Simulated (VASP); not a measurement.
Method: LDA (Ceperley-Alder, Perdew-Zunger), VASP's LDA PAW potentials (set 64) (plane waves; VASP). For the first row: Numerical set-up: 520 eV cut-off, 8×8×8 Γ-centred mesh, Gaussian smearing of 0.050 eV, potentials Na_pv Br.

```json
[
 {"system": "NaBr (rock salt)", "energy (eV/atom)": "-3.3758"},
 {"system": "Na atom", "energy (eV/atom)": "-0.2011"},
 {"system": "Br atom", "energy (eV/atom)": "-0.1567"}
]
```

Atoms are spin-polarised in a large box without symmetry, with the spin fixed by Hund's rule, and may not be in the lowest state of each functional; no zero-point energy is added.

Q: What is the cohesive energy per atom of NaBr?

A: The references average (1×(-0.2011) + 1×(-0.1567))/2 = -0.1789 eV, so the cohesive energy is -0.1789 − (-3.3758) = 3.197 eV/atom. Measured: 3.034 eV/atom at 0 K (as given by Klaus Doll et al., Physical review. B, Condensed matter (1998), arXiv:cond-mat/9801031; zero-point energy (Debye) added).
